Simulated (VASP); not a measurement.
# PbO: excitations by TDDFT

PbO, P4/nmm (no. 129), 4 atoms in the cell. LDA, TDDFT by the Casida equation; PAW potentials Pb_d_GW, O_GW (LDA set).

Kernel: local xc kernel.

## Input

INCAR.step1:
```
ALGO = Normal
CSHIFT = 0.1
EDIFF = 1E-7
ENCUT = 420
GGA = CA
ISMEAR = 0
KPAR = 4
LASPH = T
LCHARG = F
LOPTICS = T
LWAVE = T
NBANDS = 42
NEDOS = 2000
PREC = Accurate
SIGMA = 0.02
```

INCAR.step2:
```
ALGO = TDHF
ANTIRES = 0
CSHIFT = 0.15
EDIFF = 1E-7
ENCUT = 420
ENCUTGW = 150
GGA = CA
IBSE = 2
ISMEAR = 0
ISTART = 1
KPAR = 4
LADDER = F
LASPH = T
LCHARG = F
LFXC = T
LHARTREE = T
LWAVE = F
NBANDS = 42
NBANDSO = 6
NBANDSV = 16
NBSEEIG = 4
NOMEGA = 1000
OMEGAMAX = 25
PREC = Accurate
PRECFOCK = Normal
SIGMA = 0.02
```

KPOINTS:
```
Automatic mesh
0
Gamma
  6 6 4
  0 0 0
```

POSCAR:
```
PbO
1.0
    3.9900000000      0.0000000000      0.0000000000
    0.0000000000      3.9900000000      0.0000000000
    0.0000000000      0.0000000000      5.0100000000
Pb O
2 2
Direct
    0.5000000000      0.0000000000      0.7600000000
    0.0000000000      0.5000000000      0.2400000000
    0.5000000000      0.5000000000      0.0000000000
    0.0000000000      0.0000000000      0.0000000000
```

Commands (each step's output is kept before the next begins):
```
cat potpaw_LDA.64/Pb_d_GW/POTCAR potpaw_LDA.64/O_GW/POTCAR > POTCAR
cp INCAR.step1 INCAR
mpirun -np 4 vasp_std > vasp.out
cp INCAR.step2 INCAR
mpirun -np 4 vasp_std > vasp.out
```

## Result

- First bright excitation (eV): 2.05
- First excitation (eV): 2.05
- Mean energy of the absorption, weighted by Im ε (eV): 6.96

Dielectric function, mean of the diagonal:

| Energy (eV) | Real part | Imaginary part |
|---|---|---|
| 0.5 | 6.74 | 0.05 |
| 1.5 | 7.49 | 0.22 |
| 2.5 | 9.36 | 1.07 |
| 3.5 | 11.37 | 8.29 |
| 4.5 | -1.28 | 12.18 |
| 5.5 | 0.01 | 6.05 |
| 6.5 | -0.73 | 5.25 |
| 7.5 | -1.51 | 3.91 |
| 8.5 | -0.53 | 2.07 |
| 9.5 | -0.33 | 1.72 |
| 10.5 | -0.33 | 1.43 |
| 11.5 | -0.45 | 1.18 |
| 12.5 | -0.08 | 0.79 |
| 13.5 | 0.35 | 0.80 |
| 14.5 | 0.43 | 1.09 |
| 15.5 | 0.21 | 1.14 |
| 16.5 | -0.05 | 0.74 |
| 17.5 | 0.09 | 0.59 |
| 18.5 | 0.08 | 0.46 |
| 19.5 | 0.11 | 0.40 |

Lowest excitations:

| Energy (eV) | Strength as printed |
|---|---|
| 2.049 | 4.2 |
| 2.049 | 4.2 |
| 2.050 | 0 |
| 2.050 | 0 |
| 2.333 | 0 |
| 2.336 | 2.52 |
| 2.370 | 1.54 |
| 2.753 | 4.64 |

Make-up of the lowest excitation on this mesh, one of several of nearly equal energy, so its shares depend on the choice among them:

| k point | From band | To band | Share |
|---|---|---|---|
| 0.500 0.500 0.000 | 22 | 23 | 0.51 |
| 0.500 0.500 0.000 | 21 | 24 | 0.33 |
| 0.500 0.500 0.000 | 21 | 23 | 0.13 |
| 0.500 0.500 0.000 | 22 | 24 | 0.03 |
| 0.500 0.500 0.000 | 19 | 24 | 0.00 |
| 0.500 0.500 0.250 | 22 | 24 | 0.00 |

The mean energy covers the spectrum up to 20 eV.

Limits: The 6×6×4 mesh is coarse for a spectrum: peaks stand apart that a denser mesh merges, and ε at zero frequency can be far too high; spin-orbit coupling is left out, which can matter with atoms this heavy; the pairs hold 6 valence and 16 conduction bands, and what lies beyond is missing from ε; ε and the spectrum are means over the tensor's diagonal, which can differ by direction here; spectra are compared up to 20 eV; A local kernel gives no bound excitons in a crystal.

VASP 6.6.1 took 2045 s on 4 cores (Intel Xeon Platinum 8375C @ 2.90GHz (Ice Lake)), a shared host.
